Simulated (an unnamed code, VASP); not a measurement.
## Al2O3 in two plane-wave programs

Aim: how closely do two programs agree when they are given the same cell, functional and k mesh? Of the first pair: The structure shown is frame 83 of the unnamed code's trajectory.

Method: plane waves, with VASP 6.6.1 beside it; PBE, in the unnamed code.

## (1) The starting structure

The cell holds 125 atoms: 50 Al and 75 O. Cell: a = 11.154 Å, b = 11.154 Å, c = 11.154 Å, α = 90.0°, β = 90.0°, γ = 90.0°. As first built, before any earlier steps moved the atoms or strained the cell (in the runner's words): 125 atoms (50 Al, 75 O) placed at random at 3.05 g/cm^3, melted at 4500 K for 20 ps at fixed volume with the Morse and Coulomb pair potential with partial charges (Pedone, Malavasi, Menziani, Cormack and Segre, J. Phys. Chem. B 110, 11780 (2006)). Quenched from 4500 K to 300 K at 10 K/ps and fixed volume, held 5 ps.

## (2) the unnamed code: dynamics, PBE

The unnamed code runs on its default PAW (the set named soft_2) files.

One frame of this run of dynamics is then solved in both programs, so the motion causes no difference.

Input file input.yaml:

```yaml
crystal:
  lattice:
    - [11.1542, 0.0, 0.0]
    - [0.0, 11.1542, 0.0]
    - [0.0, 0.0, 11.1542]
  atoms:
    - { symbol: Al, position: [0.45535, 0.92158, 0.75149] }
    - { symbol: Al, position: [0.88124, 0.00878, 0.63678] }
    - { symbol: Al, position: [0.25277, 0.00698, 0.26389] }
    - { symbol: Al, position: [0.66554, 0.75989, 0.87254] }
    - { symbol: Al, position: [0.5286, 0.51904, 0.27035] }
    - { symbol: Al, position: [0.01941, 0.9599, 0.08457] }
    - { symbol: Al, position: [0.70677, 0.23163, 0.62971] }
    - { symbol: Al, position: [0.60784, 0.58356, 0.4975] }
    - { symbol: Al, position: [0.7064, 0.13992, 0.35834] }
    - { symbol: Al, position: [0.58082, 0.34398, 0.8148] }
    - { symbol: Al, position: [0.7687, 0.51463, 0.74263] }
    - { symbol: Al, position: [0.93672, 0.68443, 0.08803] }
    - { symbol: Al, position: [0.70665, 0.55192, 0.04422] }
    - { symbol: Al, position: [0.49101, 0.61722, 0.73707] }
    - { symbol: Al, position: [0.13746, 0.24858, 0.35865] }
    - { symbol: Al, position: [0.46484, 0.00031, 0.07326] }
    - { symbol: Al, position: [0.26823, 0.48875, 0.34583] }
    - { symbol: Al, position: [0.03161, 0.62119, 0.66654] }
    - { symbol: Al, position: [0.48184, 0.79306, 0.23839] }
    - { symbol: Al, position: [0.18403, 0.39628, 0.58838] }
    - { symbol: Al, position: [0.31261, 0.41117, 0.1193] }
    - { symbol: Al, position: [0.20425, 0.79254, 0.10661] }
    - { symbol: Al, position: [0.20007, 0.85068, 0.68826] }
    - { symbol: Al, position: [0.28201, 0.78774, 0.40385] }
    - { symbol: Al, position: [0.26557, 0.57878, 0.90456] }
    - { symbol: Al, position: [0.79352, 0.73195, 0.62274] }
    - { symbol: Al, position: [0.99388, 0.71493, 0.40364] }
    - { symbol: Al, position: [0.38335, 0.23439, 0.9715] }
    - { symbol: Al, position: [0.13117, 0.1371, 0.66933] }
    - { symbol: Al, position: [0.41993, 0.19711, 0.25547] }
[... 89 atom lines left out ...]
    - { symbol: O, position: [0.41828, 0.29079, 0.83501] }
    - { symbol: O, position: [0.62416, 0.03332, 0.05987] }
    - { symbol: O, position: [0.98683, 0.52767, 0.0832] }
    - { symbol: O, position: [0.08725, 0.75735, 0.74543] }
    - { symbol: O, position: [0.19703, 0.48258, 0.20598] }
    - { symbol: O, position: [0.24636, 0.18994, 0.26375] }
kpoints:
  mp_grid: { grid: [1, 1, 1] }
hamiltonian:
  xc: pbe
scf:
  occupations: { method: fixed }
output:
  forces: true
md:
  timestep: 1.0
  n_steps: 250
  ensemble: nvt_nose_hoover
  temperature: 300
  initial_velocities: maxwell_boltzmann
  seed: 1256
```

Launch:

```bash
$ dft run input.yaml --threads 4 --pin off --max-ram 8192MiB --backend cpu --events-out ev --progress --plain --runs-dir out
```

Numbers of over 12 decimals in the logs are rounded to 6 here.

The program printed:

```text
Warning: md: disabling space-group detection — thermal motion breaks the input geometry's symmetry, so no spatial operation reduces the k-mesh or symmetrises the density; time reversal is kept, so that k and −k are solved as one point where they differ and the mesh holds both, and exact exchange and, on two spinor components, a DFT+U term hold to it where the run has them: on two components no moment then forms, and  [...]
Engine: dft, aarch64-unknown-linux-gnu
Pseudopotentials: kind: paw
Pseudopotential: Al, paw, valence charge 3, recommended cutoff 420 eV (normal), Al.paw
Pseudopotential: O, paw, valence charge 6, recommended cutoff 420 eV (normal), O.paw
Functional definition: PBE
  parameter kappa = 0.804
  parameter beta = 0.066725
  exchange = pbe_x(kappa = kappa, mu = beta*pi^2/3)
  correlation = pbe_c(beta = beta)
Crystal: 125 atoms, lattice volume = 1387.763 Å³
Basis set: ecut = 420 eV, 27201 PW (Γ), exchange–correlation on 150×150×150 points (8 copies of the dense FFT grid, shifted against one another)
Bands: 425, of which v1, the nominal top of the filled ones, is band 300 counted from 1 (299 counted from 0)
Symmetry: 1 space group operations
k-points: 1
Non-local potential: Al, projectors of the file, l = 0: 2, l = 1: 2, l = 2: 1
Non-local potential: O, projectors of the file, l = 0: 2, l = 1: 2, l = 2: 1
PAW form: soft (Blöchl's): semilocal exchange-correlation on the pseudo side does not see the compensation charge
PAW one-centre angular grid: Al, 110 points (default); XC on 64 Gauss nodes
PAW one-centre angular grid: O, 110 points (default); XC on 64 Gauss nodes
Initial density: superposition of atomic densities (neutral atoms: chi_scale 0, normalization atom), corrected by the library's trained network
Initial wavefunctions: pseudopotential atomic-orbital guess
Functional: x = pbe(κ = 0.804, μ = 0.219515), c = pbe(β = 0.066725)
SCF iter   1: F=—  HF=-69597.759802 eV  |F-HF|=—  |Δ(HF+E_count)|=         —  Δρ=2.37e-3  dr2=1.34e-1  ethr=1.77e-3  ⟨swp⟩=6.0  Hψ=1370  notcnv=0  defer=121
preconditioner: auto → Resta (q_TF=auto, 2.372 Å⁻¹)  ε∞=3.4  [insulator: Δε(μ)=3.105 eV  Ē_g=15.673 eV  n_scr=304 (ndim 8)  ℏωp=24.4 eV  f_vac=0.039  ε∞_Penn≈3.4]
SCF iter   2: F=—  HF=-69597.752480 eV  |F-HF|=—  |Δ(HF+E_count)|=   7.32e-3  Δρ=1.25e-3  dr2=3.11e-2  ethr=2.23e-5  ⟨swp⟩=2.0  Hψ=660  notcnv=0  defer=123
SCF iter   3: F=—  HF=-69597.752151 eV  |F-HF|=—  |Δ(HF+E_count)|=   3.29e-4  Δρ=5.39e-4  dr2=7.26e-3  ethr=5.18e-6  ⟨swp⟩=3.0  Hψ=537  notcnv=0  defer=90
automatic band count: iteration 3 solves 392 bands in place of 425: the levels show a gap, and the empty bands left out lie too high to hold charge; the band table lists the bands solved (type scf.n_extra_bands for more)
SCF iter   4: F=—  HF=-69597.751219 eV  |F-HF|=—  |Δ(HF+E_count)|=   9.32e-4  Δρ=1.82e-4  dr2=4.57e-4  ethr=1.21e-6  ⟨swp⟩=2.0  Hψ=546  notcnv=0  defer=90
SCF iter   5: F=—  HF=-69597.751297 eV  |F-HF|=—  |Δ(HF+E_count)|=   7.82e-5  Δρ=1.21e-4  dr2=1.63e-4  ethr=7.61e-8  ⟨swp⟩=2.0  Hψ=559  notcnv=0  defer=90
SCF iter   6: F=—  HF=-69597.751258 eV  |F-HF|=—  |Δ(HF+E_count)|=   3.85e-5  Δρ=2.70e-5  dr2=9.95e-6  ethr=2.72e-8  ⟨swp⟩=2.0  Hψ=559  notcnv=0  defer=86
SCF iter   7: F=—  HF=-69597.751033 eV  |F-HF|=—  |Δ(HF+E_count)|=   2.26e-4  Δρ=1.62e-5  dr2=2.86e-6  ethr=1.66e-9  ⟨swp⟩=2.0  Hψ=692  notcnv=0  defer=86
SCF iter   8: F=—  HF=-69597.751034 eV  |F-HF|=—  |Δ(HF+E_count)|=   1.13e-6  Δρ=8.99e-6  dr2=9.03e-7  ethr=4.77e-10  ⟨swp⟩=2.0  Hψ=598  notcnv=0  defer=86
SCF iter   9: F=-69597.751034 eV  HF=-69597.751034 eV  |F-HF|=3.58e-8  |Δ(HF+E_count)|=   3.95e-8  Δρ=2.90e-6  dr2=8.78e-8  ethr=1.67e-11  ⟨swp⟩=3.0  Hψ=1478  notcnv=0
SCF 1 converged in 9 iterations: F = -69597.751034 eV  dr2 = 8.78e-8
  greatest PAW one-centre occupation: 0.865 electrons in one spin orbital (limit 2), on the O atom at site 93 (counted from 0), in its partial waves of l = 0
md step     0: t =     0.00 fs  T =   300.0 K  F+E_penalty+E_count = -69597.75103373 eV  E_kin = 4.808472 eV  conserved = -69592.94256177 eV  (9 SCF iters)
Initial density: handed on by an earlier stage of this run
Initial wavefunctions: those handed on with the density
iter 1 solved again at ethr=3.38e-6 eV; its pass at ethr=3.10e-3 eV (dr2=2.03e-2 eV) is discarded
SCF iter   1: F=—  HF=-69597.842343 eV  |F-HF|=—  |Δ(HF+E_count)|=         —  Δρ=1.24e-3  dr2=2.36e-2  ethr=3.38e-6  ⟨swp⟩=2.0  Hψ=1304  notcnv=0  defer=90
[...]
SCF iter   2: F=—  HF=-69601.299523 eV  |F-HF|=—  |Δ(HF+E_count)|=   7.63e-3  Δρ=6.22e-4  dr2=6.86e-3  ethr=4.27e-6  ⟨swp⟩=3.0  Hψ=581  notcnv=0  defer=90
SCF iter   3: F=—  HF=-69601.297462 eV  |F-HF|=—  |Δ(HF+E_count)|=   2.06e-3  Δρ=3.13e-4  dr2=1.06e-3  ethr=1.14e-6  ⟨swp⟩=2.0  Hψ=534  notcnv=0  defer=90
SCF iter   4: F=—  HF=-69601.297221 eV  |F-HF|=—  |Δ(HF+E_count)|=   2.41e-4  Δρ=7.06e-5  dr2=7.25e-5  ethr=1.76e-7  ⟨swp⟩=2.0  Hψ=565  notcnv=0  defer=88
SCF iter   5: F=—  HF=-69601.294542 eV  |F-HF|=—  |Δ(HF+E_count)|=   2.68e-3  Δρ=3.31e-5  dr2=1.23e-5  ethr=1.21e-8  ⟨swp⟩=2.0  Hψ=607  notcnv=0  defer=85
SCF iter   6: F=—  HF=-69601.294541 eV  |F-HF|=—  |Δ(HF+E_count)|=   1.18e-6  Δρ=1.21e-5  dr2=1.66e-6  ethr=2.04e-9  ⟨swp⟩=2.0  Hψ=562  notcnv=0  defer=85
SCF iter   7: F=—  HF=-69601.294542 eV  |F-HF|=—  |Δ(HF+E_count)|=   5.10e-7  Δρ=3.68e-6  dr2=1.62e-7  ethr=2.76e-10  ⟨swp⟩=2.0  Hψ=555  notcnv=0  defer=85
SCF iter   8: F=-69601.294542 eV  HF=-69601.294542 eV  |F-HF|=1.36e-8  |Δ(HF+E_count)|=   2.35e-8  Δρ=2.03e-6  dr2=4.17e-8  ethr=1.67e-11  ⟨swp⟩=4.0  Hψ=1187  notcnv=0
SCF 251 converged in 8 iterations: F = -69601.294542 eV  dr2 = 4.17e-8
md step   250: t =   250.00 fs  T =   331.6 K  F+E_penalty+E_count = -69601.29454162 eV  E_kin = 5.314703 eV  conserved = -69592.95524804 eV  (8 SCF iters)
SCF converged after 8 iterations
Free energy (F): -69601.294542 eV
Harris-Foulkes:  -69601.294542 eV  (|F-HF|=1.36e-8)
Internal energy: -69601.294542 eV  (E = F + TS)
E sigma→0 (E₀):  -69601.294542 eV
Fermi energy:    5.185291 eV
--- Per-component energies (eV) ---
  E_band       = -957.833883
  E_kinetic    = 14591.929862
  E_local      = -32974.294177  (includes V_loc(G=0)·N_el)
  E_nonlocal   = 4065.258247
  E_hartree    = 12439.971026
  E_xc         = -7599.463688
  E_vxc        = -8613.976287  (∫ρ·V_xc dr)
  E_paw        = -35263.795609  (= ΣΔE_a)
  E_vpaw       = -2906.886169  (= ΣTr[D̂ρ^β])
  E_aug_tail   = 0.188163  (compensation charges beyond the density's cutoff)
  E_ewald      = -24861.088366
  E_smearing   = -0.000000  (= −TS)
  E_closure    = -0.000000  (closes the sum)
  Σ components = -69601.294542   (vs F -69601.294542, Δ=0.00e0)
--- Forces (eV/Å), atoms counted from 1 ---
  atom   1  Al     0.01950826     0.18636004     0.29736475
  atom   2  Al    -0.60126936    -0.20517154    -0.79720762
  atom   3  Al    -0.66749038    -0.66643703    -0.08851451
  atom   4  Al    -0.29531340    -0.20060823    -1.96851798
  atom   5  Al     0.65996535    -0.03551478     0.37726660
  atom   6  Al    -0.25371494    -0.91631760    -0.64002322
  atom   7  Al    -0.39680224     0.05249669    -1.49336231
  atom   8  Al    -0.60065021    -0.40983156    -0.64248260
  atom   9  Al     0.51136381     0.27036082    -0.05399971
  atom  10  Al     0.20818628    -1.13780999    -0.08908902
  atom  11  Al     0.09684814     0.27066760    -0.32425771
  atom  12  Al     2.07151926     0.91846916    -0.76437503
  atom  13  Al     0.23868825    -0.23005896    -1.58820087
  atom  14  Al    -0.20841442     0.56358549     0.37731276
  atom  15  Al     0.12397279     0.70425458     2.92723358
  atom  16  Al    -0.33683723     1.00489342    -1.03397091
  atom  17  Al    -1.64944280    -0.52395211     1.09356954
  atom  18  Al     0.33315999     0.02899790     0.61839398
  atom  19  Al    -0.21449399    -1.20850443     0.63085913
  atom  20  Al    -0.23715559     0.92176739    -0.69661770
  atom  21  Al    -0.47928165     0.10104499    -0.63143446
  atom  22  Al    -1.02881024     0.99118707     0.61417270
  atom  23  Al     0.18391853    -0.70055230    -0.57672893
  atom  24  Al     0.12250556     1.20341121     0.21528664
[...]
atom 118  O     -0.91146147    -1.02331417    -1.37453116
  atom 119  O      0.80802113    -1.23746979     0.28763094
  atom 120  O     -0.47361570     0.10478569     1.50086913
  atom 121  O     -1.01681935     0.91286386    -0.30846795
  atom 122  O      0.54234071    -1.77081398    -0.49150075
  atom 123  O     -0.03650291     0.46826501    -0.01743447
  atom 124  O      0.65689645     0.02933450     0.06414838
  atom 125  O      0.46818301    -0.12103058    -0.48333972
  max |Σ_I F_I| component: 2.22e-4 eV/Å
--- MD trajectory: 250 steps, t = 0.0 → 250.0 fs ---
  final state: T = 331.6 K   F+E_penalty+E_count = -69601.29454162 eV   E_kin = 5.314703 eV
  conserved energy: peak-to-peak 1.278e-2 eV (1.023e-4 eV/atom) over 250.0 fs
```

Run time: 27 min. Hardware: 4 threads of Arm Neoverse V2, shared host; peak memory 1.7 GiB.

Reading the cycles: dr2 is the Hartree energy of the density residual (eV), the measure of convergence; HF is the Harris–Foulkes estimate of the energy, which meets the free energy F at convergence.

## (3) VASP: single point, PBE, pair 1

The same cell, functional and mesh now go to VASP, with its own data sets.

Lines of VASP's logs that name or quote its potential files are left out.

Input file INCAR:

```
SYSTEM = Al2O3
PREC = Accurate
ENCUT = 520
EDIFF = 1E-06
NELM = 120
ISMEAR = 0
SIGMA = 0.01
LREAL = Auto
ALGO = Normal
GGA = PE
NBANDS = 400
LORBIT = 11
LWAVE = .FALSE.
LCHARG = .FALSE.
ISIF = 2
LASPH = .TRUE.
GGA_COMPAT = .FALSE.
EFERMI = MIDGAP
NCORE = 4
```

Input file POSCAR:

```
Al2O3
1.0
   11.1542000000      0.0000000000      0.0000000000
    0.0000000000     11.1542000000      0.0000000000
    0.0000000000      0.0000000000     11.1542000000
Al O
50 75
Direct
    0.4520270391      0.9210969859      0.7551236306
    0.8874594323      0.0018289075      0.6291800398
    0.2519947643      0.0138333543      0.2449301608
    0.6534130641      0.7636764627      0.8889118000
    0.5437503362      0.5231213355      0.2835165229
    0.0200552258      0.9561689767      0.0948611285
    0.7101809184      0.2044431694      0.6419017052
    0.6204837640      0.5932563519      0.5025461261
    0.7012963727      0.1406734683      0.3531674168
    0.5814939664      0.3428215381      0.8027021212
    0.7546843342      0.5155188180      0.7484893583
    0.9589302684      0.6689498126      0.0923329329
    0.7079665059      0.5587491707      0.0565347582
    0.5021695863      0.6275662979      0.7491886464
    0.1349715802      0.2393627513      0.3528984598
    0.4710781589      0.9965663158      0.0641821018
    0.2800111169      0.4949884348      0.3289343924
    0.0372953686      0.6163687221      0.6776819494
    0.4628391099      0.8073640422      0.2352477094
    0.1865844256      0.3982356422      0.5757741479
    0.3348514461      0.4072457012      0.1094475624
    0.2127449750      0.7997346291      0.1021946890
    0.1958903373      0.8373617113      0.6962579118
    0.2869771028      0.7940775672      0.4266016388
    0.2631206182      0.5773968550      0.9051299062
    0.7935306880      0.7192358036      0.6312958348
    0.0045274426      0.7061644941      0.4076760323
    0.3679421205      0.2305230317      0.9621398218
    0.1239084829      0.1370963404      0.6587832386
    0.4283408940      0.1973337398      0.2629861398
[... 89 atom lines left out ...]
    0.4101056104      0.3059206398      0.8314536229
    0.6257104947      0.0496225637      0.0662082444
    0.9831901884      0.5171056642      0.0768051496
    0.0882716824      0.7384034713      0.7599379606
    0.2051424575      0.4817019598      0.1916049560
    0.2600096825      0.1833210808      0.2676749565
```

Input file KPOINTS:

```
Automatic mesh
0
Gamma
1 1 1
0 0 0
```

Potentials, in the order of the species: Al and O (PBE family, release 64).

Launch:

```bash
$ mpirun -np 16 vasp_gam
```

The program printed:

```text
[banner, memory and clock lines left out]
running   16 mpi-ranks, on    1 nodes
[...]
LDA part: xc-table for (Slater+PW92), standard interpolation
 POSCAR, INCAR and KPOINTS ok, starting setup
[...]
entering main loop
       N       E                     dE             d eps       ncg     rms          rms(c)
DAV:   1     0.505534140999E+04    0.50553E+04   -0.34965E+05   800   0.148E+03
DAV:   2    -0.592985804083E+03   -0.56483E+04   -0.54386E+04   984   0.355E+02
DAV:   3    -0.103579568580E+04   -0.44281E+03   -0.43940E+03   952   0.103E+02
DAV:   4    -0.104385119350E+04   -0.80555E+01   -0.80248E+01   952   0.153E+01
[...]
DAV:  17    -0.915469412891E+03    0.16115E-05   -0.45212E-05   960   0.164E-02    0.820E-03
DAV:  18    -0.915469414137E+03   -0.12466E-05   -0.17521E-05   936   0.773E-03    0.751E-03
DAV:  19    -0.915469413790E+03    0.34715E-06   -0.27895E-06   752   0.459E-03
   1 F= -.91546941E+03 E0= -.91546941E+03  d E =0.000000E+00
```

OUTCAR, selected parts (step 3):

```text
  Total      -23.0914446    -17.5585063    -19.8350728     -9.2818829     14.6082398     -0.2604635
  in kB      -26.6591565    -20.2713591    -22.8996634    -10.7159674     16.8652658     -0.3007060
  external PRESSURE =     -23.2767263 kB  Pullay stress =       0.0000000 kB

  FREE ENERGIE OF THE ION-ELECTRON SYSTEM (eV)
  ---------------------------------------------------
  free  energy   TOTEN  =      -915.4694137901 eV

  energy  without entropy=     -915.4694137901  energy(sigma->0) =     -915.46941379

[... 3 further parts left out ...]
[key lines of the parts left out:]
E-fermi :   5.6786
```

The run ends at a pressure of -2.33 GPa, with forces up to 2.8 eV/Å.

## (4) Comparison

Known differences besides the potentials themselves: fixed occupations in the unnamed code, narrow Gaussian smearing in VASP; the cutoff is 420 eV in the unnamed code and 520 eV in VASP (PREC = Accurate, projectors in real space). Total energies have different zeros and are not compared.

Forces on 8 of the 125 atoms, those with the largest forces and the largest differences (eV/Å; atoms numbered as in POSCAR):

```
atom         unnamed x, y, z            VASP x, y, z
 Al2   -1.273, -1.587, 1.171   -1.274, -1.613, 1.176
 Al9    -1.469, 2.175, 0.803    -1.463, 2.232, 0.804
Al17    -1.250, 0.139, 1.113    -1.259, 0.146, 1.152
Al27   -2.710, -0.662, 0.148   -2.732, -0.669, 0.147
Al35  -0.653, -1.001, -2.289  -0.656, -1.008, -2.292
 O65   -0.765, -2.201, 0.351   -0.786, -2.248, 0.371
 O68    1.864, 0.288, -1.431    1.873, 0.293, -1.432
O107   2.517, -0.732, -0.002    2.525, -0.732, 0.002
```

The forces differ by 11 meV/Å r.m.s., which is 1.5 % of the r.m.s. force of 0.774 eV/Å (both taken over all components).

## (5) the unnamed code: dynamics, PBE

One frame of this run of dynamics is then solved in both programs, so the motion causes no difference.

The structure compared here is frame 167 of the unnamed code's trajectory.

This is the run of step 2 again, met here at its other cell.

(Continued in part 2 of 2.)

[Lines on the potential files, build, host, timing and source positions are cut from VASP's logs without a mark.]

[Logs are printed without paths, hosts, clocks, repeated set-up lines and the standing remarks that a program may print on its own settings, such as how far it seeks lower states.]

[Hosts, paths, dates, database ids (printed as entryN), source tags and the programs' standing remarks are cut or masked in the printed files.]

[VASP runs that did not converge can be left out without a line of their own.]
